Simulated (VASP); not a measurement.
# CeC (Fm-3m) in VASP: reference runs, part 3 of 3

VASP 6.6.1.

## Step 8: Equation of state, PBE, collinear spin, ferromagnetic start, 18.20 Å³/atom (volume scaled by 1.04)

Input file INCAR:

```
SYSTEM = CeC
PREC = Accurate ; ENCUT = 520
EDIFF = 1E-7 ; ISMEAR = -1
SIGMA = 0.05 ; LREAL = .FALSE.
LASPH = .TRUE. ; NELM = 100
ALGO = Normal ; ISIF = 2
LWAVE = .FALSE. ; LCHARG = .FALSE.
ISPIN = 2 ; MAGMOM = 1 0
LORBIT = 11 ; LMAXMIX = 6
GGA = PE ; NBANDS = 19
```

Input file KPOINTS:

```
regular mesh
0
G
  9 9 9
  0 0 0
```

Input file POSCAR:

```
CeC
1.0
    0.0000000000      2.6302317203      2.6302317203
    2.6302317203      0.0000000000      2.6302317203
    2.6302317203      2.6302317203      0.0000000000
Ce C
1 1
Direct
    0.0000000000      0.0000000000      0.0000000000
    0.5000000000      0.5000000000      0.5000000000
```

Potentials or basis: VASP PAW PBE potentials, release 64 (Ce, C).

Launch:

```sh
> cat potpaw_PBE.64/Ce/POTCAR potpaw_PBE.64/C/POTCAR > POTCAR
> mpirun -np 1 vasp_std > vasp.out
```

OUTCAR:

```text
SYSTEM = CeC
   PREC = Accurate
   ENCUT = 520
   EDIFF = 1E-7
   ISMEAR = -1
   LREAL = .FALSE.
   LASPH = .TRUE.
   NELM = 100
   ISIF = 2
   ISPIN = 2
   LORBIT = 11
   GGA = PE

 Found     35 irreducible k-points:

 Following reciprocal coordinates:
            Coordinates               Weight
  0.000000  0.000000  0.000000      1.000000
  0.111111  0.000000  0.000000      8.000000
  0.222222  0.000000  0.000000      8.000000
  0.333333  0.000000  0.000000      8.000000
  0.444444  0.000000  0.000000      8.000000
  0.111111  0.111111  0.000000      6.000000
   k-points           NKPTS =     35   k-points in BZ     NKDIM =     35   number of bands    NBANDS=     19
   number of dos      NEDOS =    301   number of ions     NIONS =      2
   total plane-waves  NPLWV =  21952
   dimension x,y,z NGX =    28 NGY =   28 NGZ =   28
   dimension x,y,z NGXF=    56 NGYF=   56 NGZF=   56
   ions per type =               1   1
   NGX,Y,Z   is equivalent  to a cutoff of  12.51, 12.51, 12.51 a.u.
   NGXF,Y,Z  is equivalent  to a cutoff of  25.03, 25.03, 25.03 a.u.
 SYSTEM =  CeC
   PREC   = accura    normal or accurate (medium, high low for compatibility)
   ISTART =      0    job   : 0-new  1-cont  2-samecut
   ICHARG =      2    charge: 1-file 2-atom 10-const
   ISPIN  =      2    spin polarized calculation?
   LNONCOLLINEAR =      F non collinear calculations
   LSORBIT =      F    spin-orbit coupling
   LASPH  =      T    aspherical Exc in radial PAW
   ENCUT  =  520.0 eV  38.22 Ry    6.18 a.u.   6.92  6.92  6.92*2*pi/ulx,y,z
   NELM   =    100;   NELMIN=  2; NELMDL= -5     # of ELM steps
   EDIFF  = 0.1E-06   stopping-criterion for ELM
   LREAL  =      F    real-space projection
   EDIFFG = 0.1E-05   stopping-criterion for IOM
   NSW    =      0    number of steps for IOM
   IBRION =     -1    ionic relax: 0-MD 1-quasi-New 2-CG
   NFREE  =      0    steps in history (QN), initial steepest desc. (CG)
   ISIF   =      2    stress and relaxation
   ISYM   =      2    0-nonsym 1-usesym 2-fastsym
   POTIM  = 0.5000    time-step for ionic-motion
   TEBEG  =    0.0;   TEEND  =   0.0 temperature during run
   PSTRESS=    0.0 pullay stress
   NELECT =      16.0000    total number of electrons
   NUPDOWN=      -1.0000    fix difference up-down
   EMIN   =  10.00;   EMAX   =-10.00  energy-range for DOS
   EFERMI =   0.00;   METHOD = LEGACY
[... 38 lines left out ...]
 cond. band min:       6.9986691765   @ k =  -0.3333   0.4444   0.1111
 fundamental gap:      0.0568971027
 Fermi energy:         6.9818508977

 spin component 1

 k-point     1 :       0.0000    0.0000    0.0000
  band No.  band energies     occupation
      1     -27.0235      1.00000
      2      -9.0888      1.00000
      3      -9.0888      1.00000
      4      -9.0888      1.00000
      5      -2.0415      1.00000
      6       6.4085      0.99999
[... 109 lines left out ...]
      6       5.8532      1.00000
[... 11 lines left out ...]
     18      10.6585      0.00000
     19      11.4204      0.00000

 [... further k-points ...]

 spin component 2

 k-point     1 :       0.0000    0.0000    0.0000
  band No.  band energies     occupation
      1     -27.0235      1.00000
      2      -9.0888      1.00000
      3      -9.0888      1.00000
      4      -9.0888      1.00000
      5      -2.0415      1.00000
      6       6.4085      0.99999
[... 109 lines left out ...]
      6       5.8532      1.00000
[... 11 lines left out ...]
     18      10.6585      0.00000
     19      11.4204      0.00000

 [... further k-points ...]

------------------------ aborting loop because EDIFF is reached ----------------------------------------

  FORCE on cell =-STRESS in cart. coord.  units (eV):
  Direction    XX          YY          ZZ          XY          YZ          ZX
  --------------------------------------------------------------------------------------
  -------------------------------------------------------------------------------------
  Total       -0.9660297     -0.9660297     -0.9660297      0.0000000     -0.0000000      0.0000000
  in kB      -42.5293766    -42.5293766    -42.5293766      0.0000000     -0.0000000      0.0000000
  external PRESSURE =     -42.5293766 kB  Pullay stress =       0.0000000 kB

 VOLUME and BASIS-vectors are now :
 -----------------------------------------------------------------------------
  energy-cutoff  :      520.00
  volume of cell :       36.39
      direct lattice vectors                 reciprocal lattice vectors
     0.000000000  2.630231720  2.630231720    -0.190097320  0.190097320  0.190097320
     2.630231720  0.000000000  2.630231720     0.190097320 -0.190097320  0.190097320
     2.630231720  2.630231720  0.000000000     0.190097320  0.190097320 -0.190097320

 POSITION                                       TOTAL-FORCE (eV/Angst)
 -----------------------------------------------------------------------------------
      0.00000      0.00000      0.00000         0.000000     -0.000000     -0.000000
      2.63023      2.63023      2.63023         0.000000      0.000000      0.000000
 -----------------------------------------------------------------------------------
    total drift:                                0.000000      0.000000      0.000000

  FREE ENERGIE OF THE ION-ELECTRON SYSTEM (eV)
  ---------------------------------------------------
  free  energy   TOTEN  =       -15.2518198375 eV

  energy  without entropy=      -15.2373622280  energy(sigma->0) =      -15.24459103

 total charge

# of ion       s       p       d       f       tot
--------------------------------------------------
    1        2.038   5.743   0.961   0.863   9.604
    2        0.908   1.346   0.000   0.000   2.254
--------------------------------------------------
tot          2.946   7.089   0.961   0.863  11.859

 magnetization (x)

# of ion       s       p       d       f       tot
--------------------------------------------------
    1        0.000  -0.000  -0.000  -0.000  -0.000
    2        0.000   0.000   0.000   0.000   0.000
--------------------------------------------------
tot          0.000   0.000  -0.000  -0.000  -0.000
```

OSZICAR:

```text
N       E                     dE             d eps       ncg     rms          rms(c)
DAV:   1     0.117011150968E+03    0.11701E+03   -0.64560E+03  2748   0.102E+03
[... 15 lines left out ...]
DAV:  17    -0.152519814487E+02    0.89548E-03   -0.24464E-03  3629   0.610E-01    0.228E-01
DAV:  18    -0.152518559037E+02    0.12554E-03   -0.27353E-04  3923   0.154E-01    0.107E-01
DAV:  19    -0.152518293098E+02    0.26594E-04   -0.40763E-05  3654   0.843E-02    0.366E-02
DAV:  20    -0.152518229221E+02    0.63877E-05   -0.18424E-05  4309   0.404E-02    0.132E-02
DAV:  21    -0.152518207269E+02    0.21952E-05   -0.65111E-06  3588   0.279E-02    0.146E-02
DAV:  22    -0.152518198835E+02    0.84338E-06   -0.13403E-06  3376   0.146E-02    0.577E-03
DAV:  23    -0.152518198375E+02    0.45986E-07   -0.24682E-07  3444   0.605E-03
   1 F= -.15251820E+02 E0= -.15244591E+02  d E =-.144576E-01  mag=    -0.0000
```

stdout:

```text
POSCAR found type information on POSCAR CeC
 POSCAR found :  2 types and       2 ions
 scaLAPACK will be used
 LDA part: xc-table for (Slater+PW92), standard interpolation
 POSCAR, INCAR and KPOINTS ok, starting setup
 FFT: planning ... GRIDC
 FFT: planning ... GRID_SOFT
 FFT: planning ... GRID
 WAVECAR not read
 entering main loop
```

Run time: 56 s. Hardware: 1 thread of AMD EPYC 9R45 (Zen 5), shared host; peak memory 0.18 GiB.

Results:

```yaml
Free_energy: -15.2518 eV
Pressure: -4.3 GPa
Band_gap_on_the_k_mesh: none (metal or under the smearing width)
Net_moment: 0.00 μB per cell
Valence_electrons_inside_the_program's_atomic_spheres: Ce 9.60; C 2.25
```

Caveat: the magnetic or orbital state may not be the lowest; spin-orbit coupling is left out, which moves the levels of the heavy elements; without U or exact exchange the f levels are misplaced, which can close gaps and shift moments and volumes.

## Step 9: Equation of state, PBE, collinear spin, ferromagnetic start, 18.55 Å³/atom (volume scaled by 1.06)

Input file INCAR:

```
SYSTEM = CeC
PREC     = Accurate       ! precision mode
ENCUT    = 520            ! plane-wave cutoff, eV
EDIFF    = 1E-7           ! SCF threshold, eV
ISMEAR   = -1             ! smearing method
SIGMA    = 0.05           ! smearing width, eV
LREAL    = .FALSE.        ! projectors in reciprocal space
LASPH    = .TRUE.         ! aspherical terms in the spheres
NELM     = 120            ! most SCF steps
ALGO     = Normal         ! electronic algorithm
ISIF     = 2              ! what is computed and relaxed
LWAVE    = .FALSE.        ! write WAVECAR
LCHARG   = .FALSE.        ! write CHGCAR
ISPIN    = 2              ! spin polarisation
MAGMOM   = 1 0            ! initial moments
LORBIT   = 11             ! projections on sites
LMAXMIX  = 6              ! l up to which the mixer works
GGA      = PE             ! functional
NBANDS   = 19             ! bands
```

Input file KPOINTS:

```
Automatic mesh
0
G
  9 9 9
  0 0 0
```

Input file POSCAR:

```
CeC
1.0
    0.0000000000      2.6469852403      2.6469852403
    2.6469852403      0.0000000000      2.6469852403
    2.6469852403      2.6469852403      0.0000000000
Ce C
1 1
Direct
    0.0000000000      0.0000000000      0.0000000000
    0.5000000000      0.5000000000      0.5000000000
```

Potentials or basis: VASP PAW PBE potentials, release 64 (Ce, C).

Launch:

```sh
> cat potpaw_PBE.64/Ce/POTCAR potpaw_PBE.64/C/POTCAR > POTCAR
> mpirun -np 1 vasp_std > vasp.out
```

Wall time 60 s (1 thread of AMD EPYC 9R45 (Zen 5), shared host); peak memory 0.19 GiB.

Results (log left out):

```
Free energy                                           : -15.2302 eV
Pressure                                              : -5.9 GPa
Band gap on the k mesh                                : none (metal or under the smearing width)
Net moment                                            : 0.00 μB per cell
Valence electrons inside the program's atomic spheres : Ce 9.58; C 2.25
```

Caveat: the magnetic or orbital state may not be the lowest; spin-orbit coupling is left out, which moves the levels of the heavy elements; without U or exact exchange the f levels are misplaced, which can close gaps and shift moments and volumes.

## Step 10: Equation of state, PBE, collinear spin, ferromagnetic start

This step only gathers the single runs of the series.

What came out:

* Equilibrium volume: 17.49 Å³/atom
* Bulk modulus: 113 GPa
* Pressure derivative of the bulk modulus: 4.4

Energy against volume, from the lowest point:
```tsv
volume (Å³/atom)	energy (meV/atom)
16.447	24.64
16.797	10.51
17.146	2.52
17.496	0.00
17.846	2.45
18.196	9.27
18.546	20.09
```

Caveat: the magnetic or orbital state may not be the lowest; spin-orbit coupling is left out, which moves the levels of the heavy elements; without U or exact exchange the f levels are misplaced, which can close gaps and shift moments and volumes. The state reached can hang on the start; a lower one may exist.

## Step 11: Summary

| task | cell | gap on the mesh (eV) | pressure (GPa) | moment (μB) |
| --- | --- | --- | --- | --- |
| single point | as given | none | -0.2 | 0.00 |
| single point | atoms moved at random, drawn with an rms of 0.05 Å | none | -0.1 | 0.00 |
| equation of state | as given | - | - | - |

Alike in all rows: level PBE; potentials or basis VASP PAW PBE potentials, release 64 (Ce, C); spin collinear, ferromagnetic start; k mesh 9 × 9 × 9; cutoff (eV) 520; smearing fermi-dirac 0.05 eV.

Caveats: the magnetic or orbital state may not be the lowest; spin-orbit coupling is left out, which moves the levels of the heavy elements; without U or exact exchange the f levels are misplaced, which can close gaps and shift moments and volumes.

Total energies depend on the potentials used, so only differences within one code and one set of settings carry meaning.
